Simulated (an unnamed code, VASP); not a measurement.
# HfO2 in two plane-wave programs, part 2 of 3

One calculation is typed for both programs; each brings its own data sets. How far apart do they land? The cell is taken from a series of runs on this material, whose earlier steps may have relaxed, scaled, displaced or heated it; both programs get it as it stands.

VASP 6.6.1 and the unnamed code.

So far: The structure; the unnamed code: zone-centre phonons, LDA, pair 1.

### Step 3. VASP: zone-centre phonons, LDA, pair 1

Level of this step: LDA; plane waves and PAW (O, Hf_pv) (VASP).

The same cell, functional (in two slightly different forms) and mesh now go to VASP, with its own data sets.

Lines of VASP's logs that name or quote its potential files are left out.

Contents of INCAR:

```
SYSTEM = HfO2
PREC = Accurate
ENCUT = 600
EDIFF = 1E-08
NELM = 120
ISMEAR = 0
SIGMA = 0.01
LREAL = .FALSE.
ALGO = Normal
GGA = PW92
NBANDS = 17
LASPH = .TRUE.
LORBIT = 11
LWAVE = .FALSE.
LCHARG = .FALSE.
ISIF = 2
IBRION = 8
LEPSILON = .TRUE.
GGA_COMPAT = .FALSE.
EFERMI = MIDGAP
KPAR = 2
```

Contents of POSCAR:

```
HfO2
1.0
   -0.0725029193      2.4783806555      2.4783806555
    2.4783806555     -0.0725029193      2.4783806555
    2.4783806555      2.4783806555     -0.0725029193
O Hf
2 1
Direct
    0.2525919041      0.2525919041      0.2525919041
    0.7474080959      0.7474080959      0.7474080959
    0.0000000000      0.0000000000      0.0000000000
```

Contents of KPOINTS:

```
Automatic mesh
0
Gamma
8 8 8
0 0 0
```

PAW data sets: O and Hf_pv (LDA family, release 64).

On the command line:

```
> mpirun -np 2 vasp_std
```

Output:

```text
[banner, memory and clock lines left out]
running    2 mpi-ranks, on    1 nodes
 distrk:  each k-point on    1 cores,    2 groups
 distr:  one band on    1 cores,    1 groups

 POSCAR found type information on POSCAR O Hf
 POSCAR found :  2 types and       3 ions
|                                                                             |
|               ----> ADVICE to this user running VASP <----                  |
|                                                                             |
|     You enforced a specific xc type in the INCAR file but a different       |
|     [... a line on the potential file left out ...]
|     I HOPE YOU KNOW WHAT YOU ARE DOING!                                     |
|                                                                             |

 LDA part: xc-table for (Slater(with rela. corr.)+PW92), standard interpolation
 POSCAR, INCAR and KPOINTS ok, starting setup
 FFT: planning ... GRIDC
 FFT: planning ... GRID_SOFT
 FFT: planning ... GRID
 WAVECAR not read
 entering main loop
       N       E                     dE             d eps       ncg     rms          rms(c)
DAV:   1     0.102092263203E+03    0.10209E+03   -0.13950E+04  2210   0.144E+03
DAV:   2    -0.344703316109E+02   -0.13656E+03   -0.13188E+03  2897   0.317E+02
DAV:   3    -0.386533606977E+02   -0.41830E+01   -0.41722E+01  2596   0.503E+01
DAV:   4    -0.386771224828E+02   -0.23762E-01   -0.23756E-01  2901   0.414E+00
DAV:   5    -0.386772723921E+02   -0.14991E-03   -0.14990E-03  2640   0.306E-01    0.523E+01
DAV:   6    -0.332755437627E+02    0.54017E+01   -0.22535E+01  2274   0.339E+01    0.448E+01
DAV:   7    -0.331199142455E+02    0.15563E+00   -0.76126E-01  2483   0.734E+00    0.301E+01
DAV:   8    -0.330696909974E+02    0.50223E-01   -0.24945E-01  2244   0.464E+00    0.836E+00
DAV:   9    -0.330522077837E+02    0.17483E-01   -0.49192E-02  2313   0.193E+00    0.246E+00
DAV:  10    -0.330518574953E+02    0.35029E-03   -0.24225E-03  2827   0.378E-01    0.839E-02
DAV:  11    -0.330518488081E+02    0.86872E-05   -0.12921E-04  2608   0.928E-02    0.543E-02
DAV:  12    -0.330518497193E+02   -0.91120E-06   -0.64651E-06  2891   0.200E-02    0.248E-02
DAV:  13    -0.330518497691E+02   -0.49856E-07   -0.15154E-07  2737   0.353E-03    0.312E-03
DAV:  14    -0.330518497721E+02   -0.29277E-08   -0.40873E-09  1823   0.640E-04
   1 F= -.33051850E+02 E0= -.33051850E+02  d E =0.000000E+00
 Linear response reoptimize wavefunctions to high precision
DAV:   1    -0.330518497727E+02   -0.61254E-09   -0.58516E-10  1942   0.223E-04
DAV:   2    -0.330518497727E+02    0.18872E-10   -0.57686E-11  1268   0.615E-05
 Linear response G [H, r] |phi>, progress :
  Direction:   1
       N       E                     dE             d eps       ncg     rms
RMM:   1    -0.914334474740E+02   -0.91433E+02    0.73246E+02  3241   0.188E+02
RMM:   2    -0.903963987787E+02    0.10370E+01   -0.19715E+01  3536   0.298E+01
RMM:   3    -0.904405248352E+02   -0.44126E-01   -0.95489E-01  4425   0.404E+00
RMM:   4    -0.904462162001E+02   -0.56914E-02   -0.61604E-02  4580   0.868E-01
RMM:   5    -0.904468263205E+02   -0.61012E-03   -0.49136E-03  4625   0.204E-01
RMM:   6    -0.904468634062E+02   -0.37086E-04   -0.61659E-04  4593   0.505E-02
RMM:   7    -0.904468688069E+02   -0.54006E-05   -0.35494E-04  4594   0.166E-02
RMM:   8    -0.904468702130E+02   -0.14061E-05   -0.13294E-05  4242   0.728E-03
RMM:   9    -0.904468698904E+02    0.32252E-06   -0.72468E-06  3978   0.505E-03
RMM:  10    -0.904468698283E+02    0.62165E-07   -0.22835E-04  3808   0.437E-03
RMM:  11    -0.904468697258E+02    0.10251E-06   -0.35551E-04  3378   0.418E-03
RMM:  12    -0.904468696862E+02    0.39551E-07   -0.47620E-04  3009   0.412E-03
RMM:  13    -0.904468697225E+02   -0.36259E-07   -0.36334E-04  2898   0.409E-03
 Linear response G [H, r] |phi>, progress :
  Direction:   2
       N       E                     dE             d eps       ncg     rms
RMM:   1    -0.888140432206E+02   -0.88814E+02    0.76857E+02  3208   0.188E+02
RMM:   2    -0.862988952185E+02    0.25151E+01   -0.20221E+01  3583   0.305E+01
RMM:   3    -0.863190134278E+02   -0.20118E-01   -0.79840E-01  4484   0.399E+00
RMM:   4    -0.863265132206E+02   -0.74998E-02   -0.48502E-02  4642   0.848E-01
RMM:   5    -0.863271395929E+02   -0.62637E-03   -0.44503E-03  4637   0.202E-01
RMM:   6    -0.863271835392E+02   -0.43946E-04   -0.47755E-04  4651   0.545E-02
RMM:   7    -0.863271847935E+02   -0.12543E-05   -0.66229E-05  4656   0.153E-02
RMM:   8    -0.863271848828E+02   -0.89318E-07    0.93163E-05  4258   0.598E-03
RMM:   9    -0.863271850951E+02   -0.21226E-06    0.24492E-04  4071   0.364E-03
RMM:  10    -0.863271849609E+02    0.13418E-06    0.13773E-04  3924   0.298E-03
RMM:  11    -0.863271848569E+02    0.10399E-06    0.60324E-05  3554   0.279E-03
[...]
Linear response to external field (no local field effect), progress :
  Direction:   2
       N       E                     dE             d eps       ncg     rms          rms(c)
RMM:   1    -0.355952615978E+00   -0.35595E+00   -0.14350E+00  4761   0.376E+00
RMM:   2    -0.364235488065E+00   -0.82829E-02   -0.98473E-03  3557   0.644E-01
RMM:   3    -0.364412649642E+00   -0.17716E-03   -0.45067E-04  3666   0.674E-02
RMM:   4    -0.364427534291E+00   -0.14885E-04   -0.17456E-05  4031   0.127E-02
[...]
RMM:   1    -0.392612182412E+00   -0.39261E+00   -0.16423E+00 10770   0.386E+00
RMM:   2    -0.400255594184E+00   -0.76434E-02   -0.12086E-02  8248   0.671E-01    0.161E+00
RMM:   3    -0.390045975893E+00    0.10210E-01   -0.76063E-03  7906   0.634E-01    0.840E-01
RMM:   4    -0.395993490537E+00   -0.59475E-02   -0.77362E-03  8465   0.640E-01    0.164E-01
RMM:   5    -0.397696167226E+00   -0.17027E-02   -0.33018E-04  8797   0.121E-01    0.120E-01
RMM:   6    -0.398981806973E+00   -0.12856E-02   -0.61029E-05  8470   0.580E-02    0.367E-02
RMM:   7    -0.399300537417E+00   -0.31873E-03   -0.34733E-06  8963   0.134E-02    0.165E-02
RMM:   8    -0.399330920214E+00   -0.30383E-04   -0.68677E-07  9552   0.533E-03    0.180E-03
RMM:   9    -0.399334809323E+00   -0.38891E-05   -0.77746E-08  9563   0.937E-04    0.938E-04
RMM:  10    -0.399336367721E+00   -0.15584E-05   -0.76584E-08  9222   0.332E-04    0.330E-04
RMM:  11    -0.399337447489E+00   -0.10798E-05   -0.17607E-07  7378   0.160E-04    0.148E-05
RMM:  12    -0.399337154867E+00    0.29262E-06   -0.17722E-07  5197   0.128E-04    0.358E-06
 change of polarisation eV/A/(eV/A) component  2 :     0.003     0.765     0.007
 dielectric tensor                  component  2 :     0.019     5.353     0.042
 Linear response to external field, progress :
  Direction:   3
       N       E                     dE             d eps       ncg     rms          rms(c)
RMM:   1    -0.392651674525E+00   -0.39265E+00   -0.16427E+00 10761   0.386E+00
RMM:   2    -0.400254937764E+00   -0.76033E-02   -0.12087E-02  8248   0.670E-01    0.161E+00
RMM:   3    -0.390045921607E+00    0.10209E-01   -0.76075E-03  7905   0.634E-01    0.840E-01
RMM:   4    -0.395994461413E+00   -0.59485E-02   -0.77357E-03  8459   0.640E-01    0.164E-01
RMM:   5    -0.397696533657E+00   -0.17021E-02   -0.32998E-04  8796   0.120E-01    0.120E-01
RMM:   6    -0.398981244023E+00   -0.12847E-02   -0.60965E-05  8470   0.580E-02    0.367E-02
RMM:   7    -0.399300496657E+00   -0.31925E-03   -0.34680E-06  8961   0.134E-02    0.165E-02
RMM:   8    -0.399330939390E+00   -0.30443E-04   -0.68640E-07  9542   0.534E-03    0.178E-03
RMM:   9    -0.399334784712E+00   -0.38453E-05   -0.74293E-08  9527   0.937E-04    0.937E-04
RMM:  10    -0.399336362944E+00   -0.15782E-05   -0.46964E-08  9213   0.331E-04    0.330E-04
RMM:  11    -0.399337435728E+00   -0.10728E-05   -0.60547E-08  7346   0.161E-04    0.148E-05
RMM:  12    -0.399337144949E+00    0.29078E-06   -0.10717E-07  5186   0.128E-04    0.413E-06
 change of polarisation eV/A/(eV/A) component  3 :     0.008     0.002     0.765
 dielectric tensor                  component  3 :     0.048     0.013     5.353
 Linear response DOF=           2
 Linear response progress:
  Degree of freedom:   1/  2
       N       E                     dE             d eps       ncg     rms          rms(c)
RMM:   1    -0.369401346923E+00   -0.36940E+00    0.22946E-01 11147   0.378E+00
RMM:   2    -0.358185866208E+00    0.11215E-01   -0.10306E-02  7890   0.680E-01    0.730E-01
RMM:   3    -0.359429871453E+00   -0.12440E-02   -0.89339E-04  7492   0.186E-01    0.437E-01
RMM:   4    -0.361538474415E+00   -0.21086E-02   -0.77593E-04  7606   0.181E-01    0.475E-02
RMM:   5    -0.361293590428E+00    0.24488E-03   -0.37962E-05  8823   0.363E-02    0.274E-02
RMM:   6    -0.361254114757E+00    0.39476E-04   -0.19556E-06  9319   0.645E-03    0.257E-02
RMM:   7    -0.361253361347E+00    0.75341E-06   -0.30615E-07  9424   0.122E-03    0.261E-02
RMM:   8    -0.361249943335E+00    0.34180E-05   -0.24897E-07  9128   0.919E-04    0.145E-02
RMM:   9    -0.361248158674E+00    0.17847E-05   -0.28868E-07  8827   0.209E-03    0.208E-02
RMM:  10    -0.361249566535E+00   -0.14079E-05   -0.23575E-07  9815   0.493E-04    0.110E-02
RMM:  11    -0.361249860209E+00   -0.29367E-06   -0.24547E-07  9980   0.242E-04    0.744E-03
RMM:  12    -0.361250349639E+00   -0.48943E-06   -0.26380E-07  9499   0.292E-04    0.185E-03
RMM:  13    -0.361250555272E+00   -0.20563E-06   -0.28277E-07  9857   0.186E-04    0.445E-05
RMM:  14    -0.361250576837E+00   -0.21565E-07   -0.26315E-07 10261   0.139E-04    0.399E-05
RMM:  15    -0.361250580074E+00   -0.32368E-08   -0.24353E-07  9916   0.135E-04    0.827E-05
RMM:  16    -0.361250576474E+00    0.35997E-08   -0.23455E-07  9406   0.133E-04    0.734E-07
RMM:  17    -0.361250576954E+00   -0.48017E-09   -0.22852E-07  7371   0.131E-04    0.775E-06
RMM:  18    -0.361250576635E+00    0.31885E-09   -0.22914E-07  6558   0.131E-04    0.439E-06
RMM:  19    -0.361250576472E+00    0.16330E-09   -0.23010E-07  6460   0.131E-04    0.794E-07
RMM:  20    -0.361250576381E+00    0.91012E-10   -0.22829E-07  6390   0.131E-04    0.504E-08
 first order change of Fermi-energy   0.39144E-01
 force on displaced ion       1 direction 1 : -11.193  -0.326  -0.326
 Born effective charge ion    1 direction 1 :  -2.771  -0.030  -0.030
 Linear response progress:
  Degree of freedom:   2/  2
       N       E                     dE             d eps       ncg     rms          rms(c)
RMM:   1    -0.230509943022E+00   -0.23051E+00    0.22125E+00  6119   0.958E+00
RMM:   2    -0.223277454953E+00    0.72325E-02   -0.27892E-02  7678   0.114E+00    0.842E-01
RMM:   3    -0.222487772728E+00    0.78968E-03   -0.10068E-03  9550   0.151E-01    0.437E-01
RMM:   4    -0.221887234316E+00    0.60054E-03   -0.11385E-04 10415   0.593E-02    0.205E-01
RMM:   5    -0.221538963601E+00    0.34827E-03   -0.22090E-05 10542   0.287E-02    0.207E-02
RMM:   6    -0.221551415819E+00   -0.12452E-04   -0.28674E-06 10168   0.971E-03    0.179E-02
RMM:   7    -0.221558142422E+00   -0.67266E-05   -0.67541E-07 10911   0.357E-03    0.143E-02
RMM:   8    -0.221559999804E+00   -0.18574E-05   -0.44634E-06 11144   0.997E-04    0.604E-03
RMM:   9    -0.221558674256E+00    0.13255E-05   -0.36644E-06 11164   0.554E-04    0.663E-05
RMM:  10    -0.221558732092E+00   -0.57836E-07   -0.24168E-06 11775   0.244E-04    0.601E-05
RMM:  11    -0.221558846582E+00   -0.11449E-06   -0.13977E-06 11386   0.164E-04    0.173E-05
RMM:  12    -0.221558866199E+00   -0.19617E-07   -0.66941E-07 11511   0.133E-04    0.464E-05
RMM:  13    -0.221558872463E+00   -0.62635E-08   -0.27233E-07 11072   0.120E-04    0.336E-05
RMM:  14    -0.221558875168E+00   -0.27048E-08   -0.57777E-08 10326   0.113E-04    0.198E-05
 first order change of Fermi-energy  -0.99954E-04
 force on displaced ion       3 direction 1 :  -5.235  -0.828  -0.828
 Born effective charge ion    3 direction 1 :   5.542   0.061   0.061
 Born effective charges drift removed
 Linear response finished
```

Hardware: 2 MPI ranks of Intel Xeon 6975P-C (Granite Rapids), shared host.

From OUTCAR (step 3):

```text
ion  position               nearest neighbor table
   1  0.253  0.253  0.253-   3 2.14   3 2.19   3 2.19   3 2.19
   2  0.747  0.747  0.747-   3 2.14   3 2.19   3 2.19   3 2.19
   3  0.000  0.000  0.000-   1 2.14   2 2.14   2 2.19   2 2.19   2 2.19   1 2.19   1 2.19   1 2.19

  LATTYP: Found a trigonal (rhomboedric) cell.
 ALAT       =     3.5057093463
 COS(alpha) =     0.4705445028

 Subroutine GETGRP returns: Found 12 space group operations
 (whereof 12 operations were pure point group operations)

The static configuration has the point symmetry D_3d.

 Found     65 irreducible k-points:

   k-points           NKPTS =     65   k-points in BZ     NKDIM =     65   number of bands    NBANDS=     17

   dimension x,y,z NGX =    28 NGY =   28 NGZ =   28
   dimension x,y,z NGXF=    56 NGYF=   56 NGZF=   56

   ENCUT  =  600.0 eV  44.10 Ry    6.64 a.u.   7.00  7.00  7.00*2*pi/ulx,y,z

   NELECT =      22.0000    total number of electrons

 k-points in reciprocal lattice and weights: Automatic mesh
   0.00000000  0.00000000  0.00000000       0.002
   0.12500000  0.00000000 -0.00000000       0.012
   0.25000000  0.00000000 -0.00000000       0.012
   0.37500000  0.00000000 -0.00000000       0.012
   0.50000000  0.00000000 -0.00000000       0.006
   0.12500000  0.12500000  0.00000000       0.012
   0.25000000  0.12500000  0.00000000       0.023
   0.37500000  0.12500000  0.00000000       0.023
   0.50000000  0.12500000 -0.00000000       0.023
[...]
-0.37500000  0.50000000  0.37500000       0.012
   0.50000000  0.50000000  0.50000000       0.002

 average (electrostatic) potential at core
       1 -70.4707       2 -70.4707       3 -37.3665

  Total       -1.5775488     -1.5775488     -1.5775488      0.4084914      0.4084914      0.4084914
  in kB      -79.5267925    -79.5267925    -79.5267925     20.5927156     20.5927156     20.5927156
  external PRESSURE =     -79.5267925 kB  Pullay stress =       0.0000000 kB

  energy-cutoff  :      600.00
  volume of cell :       31.78
      direct lattice vectors                 reciprocal lattice vectors
    -0.072502919  2.478380656  2.478380656    -0.193100894  0.198920133  0.198920133
     2.478380656 -0.072502919  2.478380656     0.198920133 -0.193100894  0.198920133
     2.478380656  2.478380656 -0.072502919     0.198920133  0.198920133 -0.193100894

 POSITION                                       TOTAL-FORCE (eV/Angst)
 -----------------------------------------------------------------------------------
      1.23372      1.23372      1.23372        -0.014005     -0.014005     -0.014005
      3.65053      3.65053      3.65053         0.014005      0.014005      0.014005
      0.00000      0.00000      0.00000         0.000000     -0.000000      0.000000
 -----------------------------------------------------------------------------------
    total drift:                               -0.000000     -0.000000     -0.000000

 MACROSCOPIC STATIC DIELECTRIC TENSOR (including local field effects in DFT)
 ------------------------------------------------------
           5.353105     0.030507     0.030507
           0.030507     5.353105     0.030507
           0.030507     0.030507     5.353105
 ------------------------------------------------------

 PIEZOELECTRIC TENSOR (including local field effects)  for field in x, y, z        (C/m^2)
          XX          YY          ZZ          XY          YZ          ZX
  --------------------------------------------------------------------------------
  x     0.00000     0.00000     0.00000     0.00000     0.00000     0.00000
  y     0.00000     0.00000     0.00000     0.00000     0.00000     0.00000
  z     0.00000     0.00000     0.00000     0.00000     0.00000     0.00000

 BORN EFFECTIVE CHARGES (including local field effects) (in |e|, cummulative output)
 ---------------------------------------------------------------------------------
 ion    1
    1    -2.77099    -0.03045    -0.03045
    2    -0.03045    -2.77099    -0.03045
    3    -0.03045    -0.03045    -2.77099
 ion    2
    1    -2.77099    -0.03045    -0.03045
    2    -0.03045    -2.77099    -0.03045
    3    -0.03045    -0.03045    -2.77099
 ion    3
    1     5.54198     0.06090     0.06090
    2     0.06090     5.54198     0.06090
    3     0.06090     0.06090     5.54198

 Eigenvectors and eigenvalues of the dynamical matrix
 ----------------------------------------------------

   1 f  =   17.587088 THz   110.502932 2PiTHz  586.642104 cm-1    72.734318 meV
             X         Y         Z           dx          dy          dz
      1.233724  1.233724  1.233724     0.408248    0.408248    0.408248
      3.650534  3.650534  3.650534    -0.408248   -0.408248   -0.408248
      0.000000  0.000000  0.000000     0.000000   -0.000000    0.000000

   2 f  =   17.279414 THz   108.569757 2PiTHz  576.379193 cm-1    71.461880 meV
             X         Y         Z           dx          dy          dz
      1.233724  1.233724  1.233724    -0.174323    0.563826   -0.389502
      3.650534  3.650534  3.650534     0.174323   -0.563826    0.389502
      0.000000  0.000000  0.000000    -0.000000    0.000000   -0.000000

   3 f  =   17.279414 THz   108.569757 2PiTHz  576.379193 cm-1    71.461880 meV
             X         Y         Z           dx          dy          dz
      1.233724  1.233724  1.233724    -0.550404    0.124233    0.426171
      3.650534  3.650534  3.650534     0.550404   -0.124233   -0.426171
      0.000000  0.000000  0.000000     0.000000    0.000000    0.000000

   4 f  =    7.873157 THz    49.468506 2PiTHz  262.620255 cm-1    32.560747 meV
             X         Y         Z           dx          dy          dz
      1.233724  1.233724  1.233724     0.375900    0.375900    0.375900
      3.650534  3.650534  3.650534     0.375900    0.375900    0.375900
      0.000000  0.000000  0.000000    -0.225238   -0.225238   -0.225238

   5 f  =    6.281466 THz    39.467616 2PiTHz  209.527156 cm-1    25.978045 meV
             X         Y         Z           dx          dy          dz
      1.233724  1.233724  1.233724     0.250343    0.280739   -0.531082
      3.650534  3.650534  3.650534     0.250343    0.280739   -0.531082
      0.000000  0.000000  0.000000    -0.150432   -0.168697    0.319129

   6 f  =    6.281466 THz    39.467616 2PiTHz  209.527156 cm-1    25.978045 meV
             X         Y         Z           dx          dy          dz
      1.233724  1.233724  1.233724    -0.468705    0.451156    0.017549
      3.650534  3.650534  3.650534    -0.468705    0.451156    0.017549
      0.000000  0.000000  0.000000     0.281646   -0.271101   -0.010545

   7 f/i=    0.001869 THz     0.011745 2PiTHz    0.062354 cm-1     0.007731 meV
             X         Y         Z           dx          dy          dz
      1.233724  1.233724  1.233724     0.159267    0.159267    0.159267
      3.650534  3.650534  3.650534     0.159267    0.159267    0.159267
      0.000000  0.000000  0.000000     0.531602    0.531602    0.531602

   8 f/i=    0.007910 THz     0.049702 2PiTHz    0.263860 cm-1     0.032714 meV
             X         Y         Z           dx          dy          dz
      1.233724  1.233724  1.233724     0.199676   -0.191107   -0.008568
      3.650534  3.650534  3.650534     0.199676   -0.191107   -0.008568
      0.000000  0.000000  0.000000     0.664585   -0.636067   -0.028518

   9 f/i=    0.007910 THz     0.049702 2PiTHz    0.263860 cm-1     0.032714 meV
             X         Y         Z           dx          dy          dz
      1.233724  1.233724  1.233724     0.105389    0.120230   -0.225619
      3.650534  3.650534  3.650534     0.105389    0.120230   -0.225619
      0.000000  0.000000  0.000000     0.350768    0.400164   -0.750932

 MACROSCOPIC STATIC DIELECTRIC TENSOR IONIC CONTRIBUTION
 ------------------------------------------------------
          34.776258    -4.128076    -4.128076
          -4.128076    34.776258    -4.128076
          -4.128076    -4.128076    34.776258
 ------------------------------------------------------

 ELASTIC MODULI CONTR FROM IONIC RELAXATION (kBar)
 Direction    XX          YY          ZZ          XY          YZ          ZX
 --------------------------------------------------------------------------------
 XX         -16.8595    -14.8273    -14.8273    -55.3373    -35.6217    -54.2894
 YY         -14.8273    -16.8595    -14.8273    -54.2894    -55.3373    -35.6217
 ZZ         -14.8273    -14.8273    -16.8595    -35.6217    -54.2894    -55.3373
 XY         -55.3373    -54.2894    -35.6217   -272.2846    -90.6397    -90.6397
 YZ         -35.6217    -55.3373    -54.2894    -90.6397   -272.2846    -90.6397
 ZX         -54.2894    -35.6217    -55.3373    -90.6397    -90.6397   -272.2846
 --------------------------------------------------------------------------------

 PIEZOELECTRIC TENSOR IONIC CONTR  for field in x, y, z        (C/m^2)
          XX          YY          ZZ          XY          YZ          ZX
  --------------------------------------------------------------------------------
  x     0.00000     0.00000     0.00000     0.00000     0.00000     0.00000
  y    -0.00000    -0.00000     0.00000    -0.00000     0.00000    -0.00000
  z    -0.00000    -0.00000     0.00000    -0.00000     0.00000     0.00000
```

(Continued in part 3 of 3.)

[Lines on the potential files, build, host, timing and source positions are cut from VASP's logs without a mark.]

[Logs are printed without paths, hosts, clocks, repeated set-up lines and the standing remarks that a program may print on its own settings, such as how far it seeks lower states.]

[Hosts, paths, dates, database ids (printed as entryN), source tags and the programs' standing remarks are cut or masked in the printed files.]

[VASP runs that did not converge can be left out without a line of their own.]
